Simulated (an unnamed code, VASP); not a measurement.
## AlAs: VASP beside the unnamed code

Wanted: the spread between two codes on one cell, functional and k mesh.

Program: the unnamed code. Level of theory: plane waves, with VASP 6.6.1 beside it; G0W0 gap at PBE. Results are calculated unless marked as measured.

### Step 1. Starting point

The structure is cubic, space group F-43m (No. 216). Conventional cell: a = 5.661 Å, b = 5.661 Å, c = 5.661 Å, α = 90.00°, β = 90.00°, γ = 90.00°. Nearest to Al lie 4 As at 2.45 Å. Nearest to As lie 4 Al at 2.45 Å. Farther neighbours are not listed.

As a file:

```
Al As
1.0
     0.00000    2.83040    2.83040
     2.83040    0.00000    2.83040
     2.83040    2.83040    0.00000
Al As
1 1
Cartesian
  0.0000 0.0000 0.0000
  1.4152 1.4152 1.4152
```

### Step 2. VASP: G0W0 gap, PBE

Quasiparticle shifts depend on high empty states and on the cores, so they are the hardest test of two PAW sets.

Lines of VASP's logs that name or quote its potential files are left out.

INCAR reads:

```
SYSTEM = AlAs
PREC = Accurate
ENCUT = 300
ISMEAR = 0
SIGMA = 0.01
LREAL = .FALSE.
GGA = PE
NBANDS = 104
ALGO = EVGW0
NELMGW = 1
ENCUTGW = 100
NOMEGA = 48
PRECFOCK = Fast
NBANDSGW = 16
LWAVE = .FALSE.
LCHARG = .FALSE.
```

POSCAR reads:

```
AlAs
1.0
    0.0000000000      2.8304000000      2.8304000000
    2.8304000000      0.0000000000      2.8304000000
    2.8304000000      2.8304000000      0.0000000000
Al As
1 1
Direct
    0.0000000000      0.0000000000      0.0000000000
    0.2500000000      0.2500000000      0.2500000000
```

KPOINTS reads:

```
Automatic mesh
0
Gamma
4 4 4
0 0 0
```

PAW data sets: Al_GW and As_GW (PBE family, release 64).

Command:

```sh
$ mpirun -np 8 vasp_std
```

Numbers of over 12 decimals in the logs are rounded to 6 here.

Output:

```text
[banner, memory and clock lines left out]
running    8 mpi-ranks, on    1 nodes
 distrk:  each k-point on    8 cores,    1 groups
 distr:  one band on    1 cores,    8 groups

 POSCAR found type information on POSCAR AlAs
 POSCAR found :  2 types and       2 ions
|                                                                             |
|           W    W    AA    RRRRR   N    N  II  N    N   GGGG   !!!           |
|           W    W   A  A   R    R  NN   N  II  NN   N  G    G  !!!           |
|           W    W  A    A  R    R  N N  N  II  N N  N  G       !!!           |
|           W WW W  AAAAAA  RRRRR   N  N N  II  N  N N  G  GGG   !            |
|           WW  WW  A    A  R   R   N   NN  II  N   NN  G    G                |
|           W    W  A    A  R    R  N    N  II  N    N   GGGG   !!!           |
|                                                                             |
|     For optimal performance we recommend to set                             |
|       NCORE = 2 up to number-of-cores-per-socket                            |
|     NCORE specifies how many cores store one orbital (NPAR=cpu/NCORE).      |
|     This setting can greatly improve the performance of VASP for DFT.       |
|     The default, NCORE=1 might be grossly inefficient on modern             |
|     multi-core architectures or massively parallel machines. Do your        |
|     Unfortunately you need to use the default for GW and RPA                |
|     calculations (for HF NCORE is supported but not extensively tested      |
|     yet).                                                                   |
|                                                                             |

|                                                                             |
|           W    W    AA    RRRRR   N    N  II  N    N   GGGG   !!!           |
|           W    W   A  A   R    R  NN   N  II  NN   N  G    G  !!!           |
|           W    W  A    A  R    R  N N  N  II  N N  N  G       !!!           |
|           W WW W  AAAAAA  RRRRR   N  N N  II  N  N N  G  GGG   !            |
|           WW  WW  A    A  R   R   N   NN  II  N   NN  G    G                |
|           W    W  A    A  R    R  N    N  II  N    N   GGGG   !!!           |
|                                                                             |
|     The default for ENCUTGWSOFT is different in this version of VASP.       |
|     please manually set ENCUTGWSOFT =100 in the INCAR file.                 |
|                                                                             |

 LDA part: xc-table for (Slater+PW92), standard interpolation
 found WAVECAR, reading the header
 POSCAR, INCAR and KPOINTS ok, starting setup
 FFT: planning ... GRIDC
 FFT: planning ... GRID_SOFT
 FFT: planning ... GRID
 reading WAVECAR
 the WAVECAR file was read successfully
 initial charge from wavefunction

 The Fermi energy was updated, please check that it is located mid-gap
 values below the HOMO (VB) or above the LUMO (CB) will cause erroneous energies
 E-fermi :   4.1706

 calculate exact exchange contribution
 the WAVEDER file was read successfully
energies w=
    0.000    0.000    0.593    0.000    1.183    0.000    1.768    0.000
    2.347    0.000    2.917    0.000    3.478    0.000    4.029    0.000
    4.570    0.000    5.101    0.000    5.622    0.000    6.135    0.000
    6.640    0.000    7.140    0.000    7.635    0.000    8.127    0.000
    8.618    0.000    9.111    0.000    9.607    0.000   10.109    0.000
   10.618    0.000   11.139    0.000   11.674    0.000   12.227    0.000
   12.801    0.000   13.401    0.000   14.032    0.000   14.700    0.000
   15.412    0.000   16.177    0.000   17.006    0.000   17.911    0.000
   18.907    0.000   20.015    0.000   21.262    0.000   22.678    0.000
   24.310    0.000   26.215    0.000   28.477    0.000   31.212    0.000
   34.593    0.000   38.882    0.000   44.504    0.000   52.194    0.000
   63.331    0.000   80.856    0.000  112.362    0.000  185.279    0.000
 responsefunction array rank=     120
 LDA part: xc-table for (Slater+PW92), standard interpolation

 allocating   6 responsefunctions rank=   120
 shmem allocating  48 responsefunctions rank=   120
 response function shared by NCSHMEM nodes    1
 Doing            6  frequencies on each core in blocks of           48
NQ=   1    0.0000    0.0000    0.0000,
|.........|.........|.........|.........|.........|.........|.........|.........
 performed         77000 updates of chi_q(r,r)
 total number of BLAS operations          7.95 Gflops
NQ=   2    0.2500    0.0000    0.0000,
|.........|.........|.........|.........|.........|.........|.........|.........
 performed        248000 updates of chi_q(r,r)
 total number of BLAS operations         22.75 Gflops
NQ=   3    0.5000    0.0000    0.0000,
|.........|.........|.........|.........|.........|.........|.........|.........
 performed        392000 updates of chi_q(r,r)
 total number of BLAS operations         36.22 Gflops
NQ=   4    0.2500    0.2500    0.0000,
|.........|.........|.........|.........|.........|.........|.........|.........
 performed        563000 updates of chi_q(r,r)
 total number of BLAS operations         50.18 Gflops
NQ=   5    0.5000    0.2500    0.0000,
|.........|.........|.........|.........|.........|.........|.........|.........
 performed        807000 updates of chi_q(r,r)
 total number of BLAS operations         71.31 Gflops
NQ=   6   -0.2500    0.2500    0.0000,
|.........|.........|.........|.........|.........|.........|.........|.........
 performed       1024000 updates of chi_q(r,r)
 total number of BLAS operations         87.69 Gflops
NQ=   7    0.5000    0.5000    0.0000,
|.........|.........|.........|.........|.........|.........|.........|.........
 performed       1148000 updates of chi_q(r,r)
 total number of BLAS operations         99.30 Gflops
NQ=   8   -0.2500    0.5000    0.2500,
|.........|.........|.........|.........|.........|.........|.........|.........
 performed       1312000 updates of chi_q(r,r)
 total number of BLAS operations        114.63 Gflops
 resolving degeneracies of screened two electron integrals

 calculate QP shifts <psi_nk| G(iteration)W_0 |psi_nk>: iteration 1
 entering main loop
```

OUTCAR, selected parts (step 2):

```text
ion  position               nearest neighbor table
   1  0.000  0.000  0.000-   2 2.45   2 2.45   2 2.45   2 2.45
   2  0.250  0.250  0.250-   1 2.45   1 2.45   1 2.45   1 2.45

  LATTYP: Found a face centered cubic cell.
 ALAT       =     5.6608000000

 Subroutine GETGRP returns: Found 24 space group operations
 (whereof 24 operations were pure point group operations)

The static configuration has the point symmetry T_d .

 Found      8 irreducible k-points:

   k-points           NKPTS =      8   k-points in BZ     NKDIM =     64   number of bands    NBANDS=    104

   dimension x,y,z NGX =    24 NGY =   24 NGZ =   24
   dimension x,y,z NGXF=    48 NGYF=   48 NGZF=   48

   ENCUT  =  300.0 eV  22.05 Ry    4.70 a.u.   5.65  5.65  5.65*2*pi/ulx,y,z

   NELECT =       8.0000    total number of electrons

  energy-cutoff  :      300.00
  volume of cell :       45.35
      direct lattice vectors                 reciprocal lattice vectors
     0.000000000  2.830400000  2.830400000    -0.176653477  0.176653477  0.176653477
     2.830400000  0.000000000  2.830400000     0.176653477 -0.176653477  0.176653477
     2.830400000  2.830400000  0.000000000     0.176653477  0.176653477 -0.176653477

 k-points in reciprocal lattice and weights: Automatic mesh
   0.00000000  0.00000000  0.00000000       0.016
   0.25000000  0.00000000  0.00000000       0.125
   0.50000000  0.00000000  0.00000000       0.062
   0.25000000  0.25000000  0.00000000       0.094
   0.50000000  0.25000000  0.00000000       0.375
  -0.25000000  0.25000000  0.00000000       0.188
   0.50000000  0.50000000  0.00000000       0.047
  -0.25000000  0.50000000  0.25000000       0.094

 E-fermi :   4.1706

 QP shifts <psi_nk| G(iteration)W_0 |psi_nk>: iteration 1
 for sc-GW calculations column KS-energies equals QP-energies in previous step
 and V_xc(KS)=  KS-energies - (<T + V_ion + V_H > + <T+V_H+V_ion>^1  + <V_x>^1)
 k-point   1 :       0.0000    0.0000    0.0000
  band No.  KS-energies  QP-energies   sigma(KS)   V_xc(KS)     V^pw_x(r,r')   Z            occupation Imag(sigma)
      1      -8.4033      -8.8776     -11.6142     -10.8925     -17.8856       0.6573       2.0000       1.1399
      2       3.4652       2.9746     -11.9237     -11.2821     -13.2998       0.7647       2.0000       0.0759
      3       3.4652       2.9746     -11.9237     -11.2821     -13.2998       0.7647       2.0000       0.0759
      4       3.4652       2.9746     -11.9237     -11.2821     -13.2998       0.7647       2.0000       0.0759
      5       5.5066       5.9844      -9.3138      -9.9356      -5.5065       0.7685       0.0000      -0.0760
      6       7.7245       7.9411      -8.8579      -9.1446      -4.5572       0.7552       0.0000      -0.1043
      7       7.7245       7.9411      -8.8579      -9.1446      -4.5572       0.7552       0.0000      -0.1043
      8       7.7245       7.9411      -8.8579      -9.1446      -4.5572       0.7552       0.0000      -0.1043
    ...

 k-point   2 :       0.2500    0.0000    0.0000
  band No.  KS-energies  QP-energies   sigma(KS)   V_xc(KS)     V^pw_x(r,r')   Z            occupation Imag(sigma)
      1      -7.8234      -8.2754     -11.7510     -11.0817     -17.8140       0.6754       2.0000       1.0750
      2       0.0684      -0.5007     -11.0329     -10.2527     -13.3363       0.7294       2.0000       0.1313
      3       2.9827       2.4647     -11.7519     -11.0722     -13.2221       0.7622       2.0000       0.0783
      4       2.9827       2.4647     -11.7519     -11.0722     -13.2221       0.7622       2.0000       0.0783
      5       6.0600       6.3678      -8.9494      -9.3509      -5.0378       0.7667       0.0000      -0.0818
      6       8.3505       8.5639      -8.8581      -9.1421      -4.3937       0.7516       0.0000      -0.1187
      7       8.3505       8.5639      -8.8581      -9.1421      -4.3937       0.7516       0.0000      -0.1187
      8       9.9078      10.2024      -9.4311      -9.8267      -4.7294       0.7447       0.0000      -0.1652
    ...

 k-point   3 :       0.5000    0.0000    0.0000
  band No.  KS-energies  QP-energies   sigma(KS)   V_xc(KS)     V^pw_x(r,r')   Z            occupation Imag(sigma)
      1      -6.9748      -7.3665     -12.0903     -11.5232     -17.8453       0.6906       2.0000       0.9468
      2      -2.1253      -2.7681     -10.5297      -9.6121     -13.8885       0.7005       2.0000       0.2737
      3       2.6349       2.0909     -11.7109     -10.9957     -13.3132       0.7607       2.0000       0.0836
      4       2.6349       2.0909     -11.7109     -10.9957     -13.3132       0.7607       2.0000       0.0836
      5       5.5859       5.8647      -8.8843      -9.2461      -5.0937       0.7704       0.0000      -0.0761
      6       8.1192       8.2860      -8.5334      -8.7539      -4.1429       0.7560       0.0000      -0.1130
      7       8.1192       8.2860      -8.5334      -8.7539      -4.1429       0.7560       0.0000      -0.1130
      8      11.2013      11.1189      -7.6420      -7.5320      -2.4563       0.7487       0.0000      -0.2592
    ...

 k-point   4 :       0.2500    0.2500    0.0000
  band No.  KS-energies  QP-energies   sigma(KS)   V_xc(KS)     V^pw_x(r,r')   Z            occupation Imag(sigma)
      1      -7.6231      -8.0653     -11.7907     -11.1462     -17.7864       0.6861       2.0000       1.0527
      2       0.2447      -0.2767     -11.2611     -10.5516     -13.4861       0.7349       2.0000       0.1252
      3       2.1141       1.5413     -11.4043     -10.6466     -13.0894       0.7559       2.0000       0.0852
      4       2.1141       1.5413     -11.4043     -10.6466     -13.0894       0.7559       2.0000       0.0852
      5       6.0224       6.1274      -8.3361      -8.4727      -4.4169       0.7683       0.0000      -0.0838
      6       7.2202       7.4288      -8.7144      -8.9870      -4.6032       0.7649       0.0000      -0.0966
      7      10.2786      10.5414      -9.3845      -9.7405      -4.4457       0.7383       0.0000      -0.1819
      8      10.2786      10.5414      -9.3845      -9.7405      -4.4457       0.7383       0.0000      -0.1819
    ...

[... 4 further parts left out ...]
```

(Continued in part 2 of 2.)

[Lines on the potential files, build, host, timing and source positions are cut from VASP's logs without a mark.]

[Logs are printed without paths, hosts, clocks, repeated set-up lines and the standing remarks that a program may print on its own settings, such as how far it seeks lower states.]

[Hosts, paths, dates, database ids (printed as entryN), source tags and the programs' standing remarks are cut or masked in the printed files.]
